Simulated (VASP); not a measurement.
# ZnIr (P-6m2) in VASP: notebook, part 2 of 2

VASP 6.6.1. Earlier steps stand in the parts before.

## 5. Single point, PBEsol

INCAR reads:

```
SYSTEM = ZnIr
PREC = Accurate
ENCUT = 520
EDIFF = 1E-6
ISMEAR = 1
SIGMA = 0.05
LREAL = .False.
LASPH = .True.
NELM = 100
ALGO = Normal
ISIF = 2
LWAVE = .False.
LCHARG = .True.
GGA = PS
LELF = .True.
LVHAR = .True.
NBANDS = 18
```

KPOINTS reads:

```
regular mesh
0
Gamma
  11 11 7
  0 0 0
```

POSCAR reads:

```
ZnIr
1.0
    2.7771790000      0.0000000000      0.0000000000
   -1.3885900000      2.4051080000      0.0000000000
    0.0000000000      0.0000000000      4.1638620000
Zn Ir
1 1
Direct
    0.6666666667      0.3333333333      0.5000000000
    0.0000000000      0.0000000000      0.0000000000
```

Potentials or basis: VASP PAW PBE potentials, release 64 (Zn, Ir).

Run with:

```bash
cat potpaw_PBE.64/Zn/POTCAR potpaw_PBE.64/Ir/POTCAR > POTCAR
mpirun -np 1 vasp_std > vasp.out
```

OUTCAR:

```text
SYSTEM = ZnIr
   PREC = Accurate
   ENCUT = 520
   EDIFF = 1E-6
   ISMEAR = 1
   LREAL = .False.
   LASPH = .True.
   NELM = 100
   ISIF = 2
   GGA = PS

 ion  position               nearest neighbor table
   1  0.667  0.333  0.500-   2 2.63   2 2.63   2 2.63   2 2.63   2 2.63   2 2.63
   2  0.000  0.000  0.000-   1 2.63   1 2.63   1 2.63   1 2.63   1 2.63   1 2.63

  LATTYP: Found a hexagonal cell.
 ALAT       =     2.7771790000
 C/A-ratio  =     1.4993135120

  Lattice vectors:

 A1 = (   2.7771790000,   0.0000000000,   0.0000000000)
 A2 = (  -1.3885900000,   2.4051080000,   0.0000000000)
 A3 = (   0.0000000000,   0.0000000000,   4.1638620000)

Analysis of symmetry for initial positions (statically):
=====================================================================
 Subroutine PRICEL returns:
 Original cell was already a primitive cell.

 Routine SETGRP: Setting up the symmetry group for a
 hexagonal supercell.

 Subroutine GETGRP returns: Found 12 space group operations
 (whereof 12 operations were pure point group operations)
 out of a pool of 24 trial point group operations.

The static configuration has the point symmetry D_3h.

Analysis of symmetry for dynamics (positions and initial velocities):
=====================================================================
 Subroutine PRICEL returns:
 Original cell was already a primitive cell.

 Routine SETGRP: Setting up the symmetry group for a
 hexagonal supercell.

 Subroutine GETGRP returns: Found 12 space group operations
 (whereof 12 operations were pure point group operations)
 out of a pool of 24 trial point group operations.

The dynamic configuration has the point symmetry D_3h.

 Subroutine INISYM returns: Found 12 space group operations
 (whereof 12 operations are pure point group operations),
 and found     1 'primitive' translations

----------------------------------------------------------------------------------------

                                     Primitive cell

  volume of cell :      27.8122

  direct lattice vectors                    reciprocal lattice vectors
     2.777179000  0.000000000  0.000000000     0.360077618  0.207890947  0.000000000
    -1.388590000  2.405108000  0.000000000     0.000000000  0.415781745  0.000000000
     0.000000000  0.000000000  4.163862000     0.000000000  0.000000000  0.240161658

  length of vectors
     2.777179000  2.777179627  4.163862000     0.415781838  0.415781745  0.240161658

  position of ions in fractional coordinates (direct lattice)
     0.666666667  0.333333333  0.500000000
     0.000000000  0.000000000  0.000000000

  ion indices of the primitive-cell ions
   primitive index   ion index
                 1           1
                 2           2

----------------------------------------------------------------------------------------

 KPOINTS: regular mesh

Automatic generation of k-mesh.
 Grid dimensions read from file:
 generate k-points for:   11   11    7

 Generating k-lattice:

  Cartesian coordinates                     Fractional coordinates (reciprocal lattice)
     0.032734329  0.018899177  0.000000000     0.090909091  0.000000000  0.000000000
     0.000000000  0.037798340  0.000000000     0.000000000  0.090909091  0.000000000
     0.000000000  0.000000000  0.034308808     0.000000000  0.000000000  0.142857143

  Length of vectors
     0.037798349  0.037798340  0.034308808

  Shift w.r.t. Gamma in fractional coordinates (k-lattice)
     0.000000000  0.000000000  0.000000000

 Subroutine IBZKPT returns following result:
 ===========================================

 Found     64 irreducible k-points:

 Following reciprocal coordinates:
            Coordinates               Weight
  0.000000  0.000000  0.000000      1.000000
  0.090909 -0.000000  0.000000      6.000000
  0.181818 -0.000000  0.000000      6.000000
  0.272727  0.000000  0.000000      6.000000
  0.363636  0.000000  0.000000      6.000000
  0.454545 -0.000000  0.000000      6.000000
[... 16 lines left out ...]
  0.090909  0.090909  0.142857     12.000000
  0.181818  0.090909  0.142857     24.000000
 [... further k-points ...]
   k-points           NKPTS =     64   k-points in BZ     NKDIM =     64   number of bands    NBANDS=     18
   number of dos      NEDOS =    301   number of ions     NIONS =      2
   total plane-waves  NPLWV =  18432
   dimension x,y,z NGX =    24 NGY =   24 NGZ =   32
   dimension x,y,z NGXF=    48 NGYF=   48 NGZF=   64
   ions per type =               1   1
   NGX,Y,Z   is equivalent  to a cutoff of  14.37, 14.37, 12.78 a.u.
   NGXF,Y,Z  is equivalent  to a cutoff of  28.73, 28.73, 25.55 a.u.
 SYSTEM =  ZnIr
   PREC   = accura    normal or accurate (medium, high low for compatibility)
   ISTART =      0    job   : 0-new  1-cont  2-samecut
   ICHARG =      2    charge: 1-file 2-atom 10-const
   ISPIN  =      1    spin polarized calculation?
   LNONCOLLINEAR =      F non collinear calculations
   LSORBIT =      F    spin-orbit coupling
   LASPH  =      T    aspherical Exc in radial PAW
   ENCUT  =  520.0 eV  38.22 Ry    6.18 a.u.   5.16  5.16  7.74*2*pi/ulx,y,z
   NELM   =    100;   NELMIN=  2; NELMDL= -5     # of ELM steps
   EDIFF  = 0.1E-05   stopping-criterion for ELM
   LREAL  =      F    real-space projection
   EDIFFG = 0.1E-04   stopping-criterion for IOM
   NSW    =      0    number of steps for IOM
   IBRION =     -1    ionic relax: 0-MD 1-quasi-New 2-CG
   NFREE  =      0    steps in history (QN), initial steepest desc. (CG)
   ISIF   =      2    stress and relaxation
   ISYM   =      2    0-nonsym 1-usesym 2-fastsym
   POTIM  = 0.5000    time-step for ionic-motion
   TEBEG  =    0.0;   TEEND  =   0.0 temperature during run
   PSTRESS=    0.0 pullay stress
   NELECT =      21.0000    total number of electrons
   NUPDOWN=      -1.0000    fix difference up-down
   EMIN   =  10.00;   EMAX   =-10.00  energy-range for DOS
   EFERMI =   0.00;   METHOD = LEGACY
   ISMEAR =     1;   SIGMA  =   0.05  broadening in eV -4-tet -1-fermi 0-gaus
   EFERMI_NEDOS =   21; number of points for ismear=-14 and -15
   IALGO  =     38    algorithm
   IMIX   =      4    mixing-type and parameters
     AMIX     =   0.40;   BMIX     =  1.00
     AMIX_MAG =   1.60;   BMIX_MAG =  1.00
  volume/ion in A,a.u.               =      13.91        93.84
  Fermi-wavevector in a.u.,A,eV,Ry     =   1.490744  2.817097 30.236458  2.222317
  Thomas-Fermi vector in A             =   2.603487
   LORBIT       =      0    0 simple, 1 ext, 2 COOP (PROOUT), +10 PAW based schemes
   GGA     = PS    functional components
   LHFCALC =     F    Hartree Fock is set to
   AEXX    =    0.0000 exact exchange contribution
   IVDW    =     0    specifies the selected vdW correction
   LEPSILON=     F    determine dielectric tensor
   LRPA    =     F    only Hartree local field effects (RPA)
 non-spin polarized calculation
 Methfessel and Paxton  Order N= 1 SIGMA  =   0.05
  energy-cutoff  :      520.00
  volume of cell :       27.81
 maximum number of plane-waves:       761
 NGX is ok and might be reduce to    24
   NGX = 11   NGY = 11   NGZ = 15

 number of electron      20.9999992 magnetization

 Free energy of the ion-electron system (eV)
  ---------------------------------------------------
  ext. energy  EPLUGINS =         0.00000000
  ---------------------------------------------------
  free energy    TOTEN  =       -11.74925613 eV

  energy without entropy =      -11.74949267  energy(sigma->0) =      -11.74933498

 E-fermi :   6.4315     XC(G=0): -13.2087

 val. band max:        6.2884635423   @ k =   0.0909  -0.0000   0.2857
 cond. band min:       6.4458260802   @ k =   0.4545   0.0909   0.4286
 fundamental gap:      0.1573625379
 Fermi energy:         6.4314812360

 k-point     1 :       0.0000    0.0000    0.0000
  band No.  band energies     occupation
      1      -4.2317      2.00000
      2      -1.5195      2.00000
      3      -0.7265      2.00000
      4      -0.7265      2.00000
      5      -0.3897      2.00000
      6      -0.3897      2.00000
[... 10 lines left out ...]
     17      25.8637      0.00000
     18      25.8637      0.00000
[... 463 lines left out ...]
 k-point    24 :       0.1818    0.0909    0.1429
  band No.  band energies     occupation
      1      -2.4010      2.00000
      2      -1.1097      2.00000
      3      -0.8585      2.00000
      4      -0.7059      2.00000
      5      -0.5015      2.00000
      6      -0.3763      2.00000
[... 10 lines left out ...]
     17      23.9884      0.00000
     18      25.2868      0.00000

 [... further k-points ...]

------------------------ aborting loop because EDIFF is reached ----------------------------------------

  FORCE on cell =-STRESS in cart. coord.  units (eV):
  Direction    XX          YY          ZZ          XY          YZ          ZX
  --------------------------------------------------------------------------------------
  -------------------------------------------------------------------------------------
  Total       -0.7911976     -0.7911979     -0.1502267      0.0000002      0.0000000     -0.0000000
  in kB      -45.5785768    -45.5785932     -8.6541191      0.0000095      0.0000000     -0.0000000
  external PRESSURE =     -33.2704297 kB  Pullay stress =       0.0000000 kB

 VOLUME and BASIS-vectors are now :
 -----------------------------------------------------------------------------
  energy-cutoff  :      520.00
  volume of cell :       27.81
      direct lattice vectors                 reciprocal lattice vectors
     2.777179000  0.000000000  0.000000000     0.360077618  0.207890947  0.000000000
    -1.388590000  2.405108000  0.000000000     0.000000000  0.415781745  0.000000000
     0.000000000  0.000000000  4.163862000     0.000000000  0.000000000  0.240161658

 POSITION                                       TOTAL-FORCE (eV/Angst)
 -----------------------------------------------------------------------------------
      1.38859      0.80170      2.08193        -0.000000      0.000000      0.000000
      0.00000      0.00000      0.00000         0.000000     -0.000000      0.000000
 -----------------------------------------------------------------------------------
    total drift:                                0.000004      0.000004      0.000000

  FREE ENERGIE OF THE ION-ELECTRON SYSTEM (eV)
  ---------------------------------------------------
  free  energy   TOTEN  =       -11.7492561331 eV

  energy  without entropy=      -11.7494926711  energy(sigma->0) =      -11.74933498
```

OSZICAR:

```text
N       E                     dE             d eps       ncg     rms          rms(c)
DAV:   1     0.130058324446E+03    0.13006E+03   -0.98483E+03  2360   0.155E+03
DAV:   2    -0.634952337010E+01   -0.13641E+03   -0.12870E+03  2306   0.319E+02
DAV:   3    -0.123499785862E+02   -0.60005E+01   -0.59176E+01  2630   0.742E+01
DAV:   4    -0.124097338267E+02   -0.59755E-01   -0.59731E-01  2736   0.646E+00
DAV:   5    -0.124105426987E+02   -0.80887E-03   -0.80884E-03  2594   0.767E-01    0.130E+01
DAV:   6    -0.118489514468E+02    0.56159E+00   -0.10999E+00  2666   0.240E+01    0.577E+00
DAV:   7    -0.117640266487E+02    0.84925E-01   -0.15166E-01  2564   0.388E+00    0.190E+00
DAV:   8    -0.117502103344E+02    0.13816E-01   -0.16864E-02  3166   0.308E+00    0.481E-01
DAV:   9    -0.117493739185E+02    0.83642E-03   -0.34287E-03  3050   0.111E+00    0.145E-01
DAV:  10    -0.117492620122E+02    0.11191E-03   -0.34466E-04  2494   0.151E-01    0.205E-02
DAV:  11    -0.117492558192E+02    0.61931E-05   -0.47998E-05  2750   0.987E-02    0.595E-03
DAV:  12    -0.117492561331E+02   -0.31397E-06   -0.26426E-06  2302   0.178E-02
   1 F= -.11749256E+02 E0= -.11749335E+02  d E =0.236538E-03
```

Run time: 42 s. Hardware: 1 thread of Intel Xeon 8259CL, shared host; peak memory 0.18 GiB.

Results:

| Property | Result |
| --- | --- |
| Free energy | -11.7493 eV |
| Pressure | -3.3 GPa |
| Band gap on the k mesh | zero (an odd number of electrons rules out a gap without spin polarisation) |

Caveat: the cell stands under tension; the PAW data sets were made with another functional, which shifts forces and pressure a little; spin-orbit coupling is left out, which moves the levels of the heavy elements.

## 6. Overview

| smearing | gap on the mesh (eV) | pressure (GPa) |
| --- | --- | --- |
| methfessel-paxton 0.3 eV | none | -3.4 |
| methfessel-paxton 0.2 eV | none | -3.3 |
| methfessel-paxton 0.1 eV | none | -3.3 |
| methfessel-paxton 0.05 eV | none | -3.3 |

Alike in all rows: task single point; level PBEsol; potentials or basis VASP PAW PBE potentials, release 64 (Zn, Ir); no spin polarisation; cell as given; k mesh 11 × 11 × 7; cutoff (eV) 520.

Caveats: the cell stands under tension; the PAW data sets were made with another functional, which shifts forces and pressure a little; spin-orbit coupling is left out, which moves the levels of the heavy elements; so wide a smearing shifts energies and pressures (at least some runs).

Absolute energies hang on the potentials; compare differences alone.

The gap in the log of VASP goes by the Fermi energy; the results here count the filled bands.